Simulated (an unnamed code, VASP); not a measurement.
# CO2 in two plane-wave programs, part 2 of 2

Aim: how closely do two programs agree when they are given the same cell, functional and k mesh? The cell is taken from a series of runs on this material, whose earlier steps may have relaxed, scaled, displaced or heated it; both programs get it as it stands.

VASP 6.6.1 and the unnamed code.

So far. Step 2 (VASP: single point, HSE06): The run ends at a pressure of -1.37 GPa, with forces up to 0.74 eV/Å.

### 3. The unnamed code: single point, HSE06

Level of this step: the unnamed code beside VASP: Kohn-Sham DFT, plane waves, HSE06 (unnamed code).

The unnamed code runs on its PAW soft_1 files.

The same cell, functional and mesh now go to the unnamed code, which takes its cutoff from its data sets.

input.yaml

```yaml
crystal:
  lattice:
    - [5.6619854784, 0.0, 0.0]
    - [0.0, 5.6619854784, 0.0]
    - [0.0, 0.0, 5.49707328]
  atoms:
    - { symbol: C, position: [0.0, 0.0, 0.0] }
    - { symbol: C, position: [0.5, 0.0, 0.5] }
    - { symbol: C, position: [0.5, 0.5, 0.0] }
    - { symbol: C, position: [0.0, 0.5, 0.5] }
    - { symbol: O, position: [0.1211378037, 0.1165179679, 0.1233015408] }
    - { symbol: O, position: [0.3788621963, 0.8834820321, 0.6233015408] }
    - { symbol: O, position: [0.6211378037, 0.3834820321, 0.8766984592] }
    - { symbol: O, position: [0.8788621963, 0.6165179679, 0.3766984592] }
    - { symbol: O, position: [0.8788621963, 0.8834820321, 0.8766984592] }
    - { symbol: O, position: [0.6211378037, 0.1165179679, 0.3766984592] }
    - { symbol: O, position: [0.3788621963, 0.6165179679, 0.1233015408] }
    - { symbol: O, position: [0.1211378037, 0.3834820321, 0.6233015408] }
kpoints:
  mp_grid: { grid: [2, 2, 2] }
  band_path:
    path:
      - [0.0, 0.0, 0.0]
      - [0.0, 0.5, 0.0]
      - [0.5, 0.5, 0.0]
      - [0.5, 0.5, 0.5]
      - [0.5, 0.0, 0.0]
    npoints: 1
hamiltonian:
  xc: hse06
  pseudopotentials: { kind: paw, paw: { folder: soft_1 } }
scf:
  occupations: { method: fixed }
  n_extra_bands: 8
output:
  eigenvalues: true
  write_density: true
  write_potential: true
  elf: true
  volumetric_format: npy
```

Run with:

```bash
> dft run input.yaml --threads 3 --pin off --max-ram 92160MiB --backend cuda --events-out ev --progress --plain --runs-dir out --devices 1 --max-vram 13GiB
```

Numbers of over 12 decimals in the logs are rounded to 6 here.

Log:

```text
scf.n_extra_bands = 8 over 32 filled bands (N_el = 64.0): the run solves 40 bands
exact exchange: scf.exx.singularity resolves to wigner_seitz, which cuts the screened interaction at the faces of the exchange supercell's Wigner-Seitz cell, so that each pair interacts once, at the shortest of its separations (the periodic images that this leaves out come, for a point-like exchange hole, to about 0.002 eV on a filled level). The cut falls within the interaction's reach, and what an exchange supercel [...]
GPUs: using 1 of 1 available (devices: 1).
Engine: dft, x86_64-unknown-linux-gnu
Pseudopotentials: kind: paw
Pseudopotential: C, paw, valence charge 4, recommended cutoff 420 eV (normal), soft_1/C.paw
Pseudopotential: O, paw, valence charge 6, recommended cutoff 420 eV (normal), soft_1/O.paw
Functional definition: HSE06
  parameter a = 0.25
  parameter omega = 0.11/bohr
  exchange = pbe_x - a*pbe_x_sr(omega) + a*exact_x_sr(omega)
  correlation = pbe_c
davidson cushion auto → on  (no smearing: the cushion is to keep the highest requested band from converging to the state above it; pin scf.eigensolver.cushion to override)
device memory: the entry about to start is reckoned to put 2.3 GiB on a device that reports 53.6 GiB free (of which the cap on the GPU budget leaves the run 13.0 GiB)
GPU FFT provider: cuFFT
GPU libraries: cuBLAS 13.8.2, cuFFT 12.4.0, cuSOLVER 12.3.4
Crystal: 12 atoms, lattice volume = 176.226 Å³
Basis set: ecut = 420 eV, 3431 PW (Γ)
Bands: 40, of which v1, the nominal top of the filled ones, is band 32 counted from 1 (31 counted from 0)
Symmetry: 8 space group operations
Space group: Pbca (ITA 61), of the structure as read, at distance tolerance 5.6e-5 Å
k-points: 8
Non-local potential: C, projectors of the file, l = 0: 2, l = 1: 2, l = 2: 1
Non-local potential: O, projectors of the file, l = 0: 2, l = 1: 2, l = 2: 1
PAW form: soft (Blöchl's): semilocal exchange-correlation on the pseudo side does not see the compensation charge
PAW frozen core: C, regenerated for the run's functional, and the local potential with it (the file was generated under x = pbe(κ = 0.804, μ = 0.219515), c = pbe(β = 0.066725))
PAW frozen core: O, regenerated for the run's functional, and the local potential with it (the file was generated under x = pbe(κ = 0.804, μ = 0.219515), c = pbe(β = 0.066725))
PAW one-centre angular grid: C, 110 points (default); XC on 64 Gauss nodes
PAW one-centre angular grid: O, 110 points (default); XC on 96 Gauss nodes
Initial density: superposition of atomic densities (chi_scale 0.1, normalization cell, long waves kept (reshape's long-wave potential 0.02 eV rms))
Initial wavefunctions: pseudopotential atomic-orbital guess
GPU buffer pool allocated for 64000 grid points (all kernels)
GPU transforms: local potential and band sums: pruned to the plane-wave sphere, on 40×40×40
Functional: x = pbe(κ = 0.804, μ = 0.219515), c = pbe(β = 0.066725), warm-up for x = pbe(κ = 0.804, μ = 0.219515) + 0.25 (exact − pbe) at short range (hse, ω = 0.207870 Å⁻¹), c = pbe(β = 0.066725); HSE06 as pw.x's `hse` composes it (authors' and Libxc's form: `xc: wpbeh`)
SCF iter   1: F=—  HF=-5543.059463 eV  |F-HF|=—  |Δ(HF+E_count)|=         —  Δρ=9.65e-2  dr2=1.20e1  ethr=1.00e-1  ⟨swp⟩=3.1  Hψ=1092  notcnv=0
preconditioner: auto → none  [insulator: Δε(μ)=7.840 eV  Ē_g=15.942 eV  n_scr=32 (ndim 8)  ℏωp=22.4 eV  f_vac=0.082]
SCF iter   2: F=—  HF=-5540.116364 eV  |F-HF|=—  |Δ(HF+E_count)|=    2.94e0  Δρ=4.89e-2  dr2=2.11e0  ethr=1.87e-2  ⟨swp⟩=3.5  Hψ=942  notcnv=0
SCF iter   3: F=—  HF=-5539.686760 eV  |F-HF|=—  |Δ(HF+E_count)|=   4.30e-1  Δρ=1.93e-2  dr2=3.86e-1  ethr=3.29e-3  ⟨swp⟩=3.0  Hψ=784  notcnv=0
SCF iter   4: F=—  HF=-5539.663580 eV  |F-HF|=—  |Δ(HF+E_count)|=   2.32e-2  Δρ=8.71e-3  dr2=7.42e-2  ethr=6.03e-4  ⟨swp⟩=2.0  Hψ=704  notcnv=0
iter 5 solved again at ethr=7.26e-6 eV; its pass at ethr=1.16e-4 eV (dr2=4.64e-3 eV) is discarded
SCF iter   5: F=-5539.655283 eV  HF=-5539.657717 eV  |F-HF|=2.43e-3  |Δ(HF+E_count)|=   5.86e-3  Δρ=1.86e-3  dr2=4.43e-3  ethr=7.26e-6  ⟨swp⟩=2.9  Hψ=1456  notcnv=0
SCF 1 stopped early in 5 iterations: F = -5539.655283 eV  dr2 = 4.43e-3
  greatest PAW one-centre occupation: 0.882 electrons in one spin orbital (limit 2), on the O atom at site 11 (counted from 0), in its partial waves of l = 0
device memory: the entry about to start is reckoned to put 2.9 GiB on a device that reports 53.6 GiB free (of which the cap on the GPU budget leaves the run 13.0 GiB)
GPU FFT provider: cuFFT
GPU libraries: cuBLAS 13.8.2, cuFFT 12.4.0, cuSOLVER 12.3.4
Initial density: handed on by an earlier stage of this run
Initial wavefunctions: those handed on with the density
GPU buffer pool allocated for 64000 grid points (all kernels)
GPU transforms: local potential and band sums: pruned to the plane-wave sphere, on 40×40×40
Functional: x = pbe(κ = 0.804, μ = 0.219515) + 0.25 (exact − pbe) at short range (hse, ω = 0.207870 Å⁻¹), c = pbe(β = 0.066725); HSE06 as pw.x's `hse` composes it (authors' and Libxc's form: `xc: wpbeh`)
Exchange kernel: α = 0.2500, screened, ω = 0.2079 Å⁻¹, Wigner–Seitz truncation, v(0) = 955.4960 eV·Å³, q-mesh 2×2×2, nearest image of the exchange supercell L = 10.99 Å, pair-density grid 30×30×30, without the augmentation charges, whose exchange is taken in its separable form by FFT convolution over the k-point mesh (sized by the pseudopotential files, 40×40×40 at the most), smooth part of the exact exchange by density-matrix convolution in up to 1.44 GiB of GPU memory as planned if the GPU has room (build and FFT work areas not counted)
Frozen-core exchange: fock
SCF iter   1: F=—  HF=-5537.159966 eV  |F-HF|=—  |Δ(HF+E_count)|=         —  Δρ=1.24e-2  dr2=2.58e-1  ethr=6.92e-5  ⟨swp⟩=5.4  Hψ=1422  notcnv=0
preconditioner: auto → none  [insulator: Δε(μ)=8.543 eV  Ē_g=18.179 eV  n_scr=32 (ndim 8)  ℏωp=22.4 eV  f_vac=0.162]
SCF iter   2: F=—  HF=-5537.081182 eV  |F-HF|=—  |Δ(HF+E_count)|=   7.88e-2  Δρ=1.63e-3  dr2=6.24e-3  ethr=6.92e-5  ⟨swp⟩=4.0  Hψ=1055  notcnv=0
SCF iter   3: F=—  HF=-5537.108104 eV  |F-HF|=—  |Δ(HF+E_count)|=   2.69e-2  Δρ=1.48e-3  dr2=3.09e-3  ethr=5.37e-6  ⟨swp⟩=4.0  Hψ=1074  notcnv=0
SCF iter   4: F=—  HF=-5537.107004 eV  |F-HF|=—  |Δ(HF+E_count)|=   1.10e-3  Δρ=2.22e-4  dr2=9.36e-5  ethr=4.70e-6  ⟨swp⟩=3.0  Hψ=767  notcnv=0
SCF iter   5: F=—  HF=-5537.107471 eV  |F-HF|=—  |Δ(HF+E_count)|=   4.67e-4  Δρ=1.48e-4  dr2=3.69e-5  ethr=5.23e-8  ⟨swp⟩=4.6  Hψ=1245  notcnv=0
SCF iter   6: F=-5537.107459 eV  HF=-5537.107459 eV  |F-HF|=1.23e-7  |Δ(HF+E_count)|=   1.22e-5  Δρ=1.68e-5  dr2=2.36e-6  ethr=5.23e-8  ⟨swp⟩=3.0  Hψ=806  notcnv=0
SCF 2 stopped early in 6 iterations: F = -5537.107459 eV  dr2 = 2.36e-6
  greatest PAW one-centre occupation: 0.885 electrons in one spin orbital (limit 2), on the O atom at site 11 (counted from 0), in its partial waves of l = 0
hybrid outer 1: dexx = +3.156e-2 eV, tail = 6.70e-5 eV
GPU FFT provider: cuFFT
GPU libraries: cuBLAS 13.8.2, cuFFT 12.4.0, cuSOLVER 12.3.4
GPU buffer pool allocated for 64000 grid points (all kernels)
GPU transforms: local potential and band sums: pruned to the plane-wave sphere, on 40×40×40
Exchange kernel: α = 0.2500, screened, ω = 0.2079 Å⁻¹, Wigner–Seitz truncation, v(0) = 955.4960 eV·Å³, q-mesh 2×2×2, nearest image of the exchange supercell L = 10.99 Å, pair-density grid 30×30×30, without the augmentation charges, whose exchange is taken in its separable form by FFT convolution over the k-point mesh (sized by the pseudopotential files, 40×40×40 at the most), smooth part of the exact exchange by density-matrix convolution in up to 1.44 GiB of GPU memory as planned if the GPU has room (build and FFT work areas not counted)
Frozen-core exchange: fock
SCF iter   1: F=—  HF=-5537.107808 eV  |F-HF|=—  |Δ(HF+E_count)|=         —  Δρ=6.06e-5  dr2=2.77e-6  ethr=5.24e-7  ⟨swp⟩=3.4  Hψ=782  notcnv=0
preconditioner: auto → none  [insulator: Δε(μ)=8.506 eV  Ē_g=18.106 eV  n_scr=32 (ndim 8)  ℏωp=22.4 eV  f_vac=0.172]
SCF iter   2: F=—  HF=-5537.107809 eV  |F-HF|=—  |Δ(HF+E_count)|=   7.83e-7  Δρ=2.10e-5  dr2=3.28e-7  ethr=3.68e-9  ⟨swp⟩=4.0  Hψ=1173  notcnv=0
SCF iter   3: F=—  HF=-5537.107809 eV  |F-HF|=—  |Δ(HF+E_count)|=   7.03e-7  Δρ=1.61e-5  dr2=1.83e-7  ethr=4.16e-10  ⟨swp⟩=4.9  Hψ=1114  notcnv=0  defer=16
iter 4 solved again at ethr=1.31e-12 eV; its pass at ethr=2.80e-10 eV (dr2=8.36e-10 eV) is discarded
SCF iter   4: F=-5537.107809 eV  HF=-5537.107809 eV  |F-HF|=6.77e-10  |Δ(HF+E_count)|=   8.96e-8  Δρ=1.22e-6  dr2=1.38e-9  ethr=1.31e-12  ⟨swp⟩=4.0  Hψ=1874  notcnv=0
SCF 3 converged in 4 iterations: F = -5537.107809 eV  dr2 = 1.38e-9
  greatest PAW one-centre occupation: 0.885 electrons in one spin orbital (limit 2), on the O atom at site 4 (counted from 0), in its partial waves of l = 0
hybrid outer 2: dexx = +9.904e-7 eV, tail = 2.76e-8 eV, Δε = 8.09e-4 eV (about 1.78e-5 eV left of the loop's levels)
device memory: the entry about to start is reckoned to put 0.9 GiB on a device that reports 58.3 GiB free (of which the cap on the GPU budget leaves the run 13.0 GiB)
NSCF: frozen V_eff on 5 k-points
hybrid SCF converged: 2 outer / 10 inner (+5 warm-up), last move |dexx| = 9.90e-7 eV, tail = 2.76e-8 eV
Stability not checked: this state was not tested for a lower state beside it, because the functional holds exact exchange (a hybrid, or Hartree-Fock), whose exchange loop this test does not read (fock_operator; see scf.lower_state_search)
Free energy (F): -5537.107810 eV
Frozen-core exchange: fock
Harris-Foulkes:  -5537.107810 eV  (|F-HF|=6.77e-10)
Internal energy: -5537.107810 eV  (E = F + TS)
E sigma→0 (E₀):  -5537.107810 eV
Fermi energy:    -3.313898 eV
--- Per-component energies (eV) ---
  E_band       = -714.784040
  E_kinetic    = 1683.834300
  E_local      = -4731.763576  (includes V_loc(G=0)·N_el)
  E_nonlocal   = 507.506853
  E_hartree    = 1632.820647
  E_xc         = -598.152364
  E_vxc        = -748.142389  (∫ρ·V_xc dr)
  E_exx        = -187.782159  (= α·E_x^exact, valence–valence)
  E_paw        = -1658.980301  (= ΣΔE_a)
  E_vpaw       = -316.302148  (= ΣTr[D̂ρ^β])
  E_aug_tail   = 0.006116  (compensation charges beyond the density's cutoff)
  E_ewald      = -2184.315173
  E_core_change = -0.282151  (= ΣΔE_core)
  E_smearing   = -0.000000  (= −TS)
  E_closure    = 0.000000  (closes the sum)
  Σ components = -5537.107810   (vs F -5537.107810, Δ=0.00e0)
--- Band table (eV; the first three rows and the last of 8) ---
  k-point 0: bands = [... 28 lower, -3.5489, -3.5336, -3.3767, -3.3139, 5.1918, 6.6392, 6.6766, 6.7071, ... 4 higher]
  k-point 1: bands = [... 28 lower, -3.6554, -3.6554, -3.4371, -3.4371, 6.5981, 6.5981, 6.7934, 6.7934, ... 4 higher]
  k-point 2: bands = [... 28 lower, -3.6653, -3.6653, -3.4094, -3.4094, 6.6175, 6.6175, 6.6976, 6.6976, ... 4 higher]
  k-point 7: bands = [... 28 lower, -3.6581, -3.6581, -3.6581, -3.6581, 6.6019, 6.6019, 6.6019, 6.6019, ... 4 higher]
```

Elapsed: 11 s, on 1 × NVIDIA H100 80GB HBM3 (shared by up to 6 runs) with 3 threads of AMD EPYC 7R13 (Zen 3), shared host; peak memory 1.1 GiB.

In the SCF lines HF is the Harris–Foulkes energy and dr2 the Hartree energy of the density residual, in eV; the loop may stop once dr2 is under the threshold and the program's other checks hold. Hψ counts applications of the Hamiltonian.

### 4. Differences

Known differences besides the potentials themselves: exact exchange at q = 0 is treated differently, which shows on coarse meshes; VASP keeps PBE cores, the unnamed code makes them for the functional; fixed occupations in the unnamed code, narrow Gaussian smearing in VASP; the cutoff is 420 eV in the unnamed code and 520 eV in VASP; VASP takes a coarser grid for exact exchange (PRECFOCK = Fast). Total energies have different zeros and are not compared.

The two programs side by side:

| quantity | unnamed code | VASP | difference |
| --- | --- | --- | --- |
| gap on the k mesh (eV) | 8.506 | 8.488 | +0.017 |

A gap on the mesh is an upper bound, since the band edges may lie between its points.

### 5. Results

| Property | Result |
| --- | --- |
| difference in gap on the k mesh (single point, HSE06) | 0.017 eV |

In words: The difference in gap on the k mesh is 0.017 eV (single point, HSE06), within the 0.08 eV picked in this series as the mark of a large difference. How closely two codes agree says nothing of how well the functional describes the real material.

[Lines on the potential files, build, host, timing and source positions are cut from VASP's logs without a mark.]

[Logs are printed without paths, hosts, clocks, repeated set-up lines and the standing remarks that a program may print on its own settings, such as how far it seeks lower states.]

[Hosts, paths, dates, database ids (printed as entryN), source tags and the programs' standing remarks are cut or masked in the printed files.]

[VASP runs that did not converge can be left out without a line of their own.]
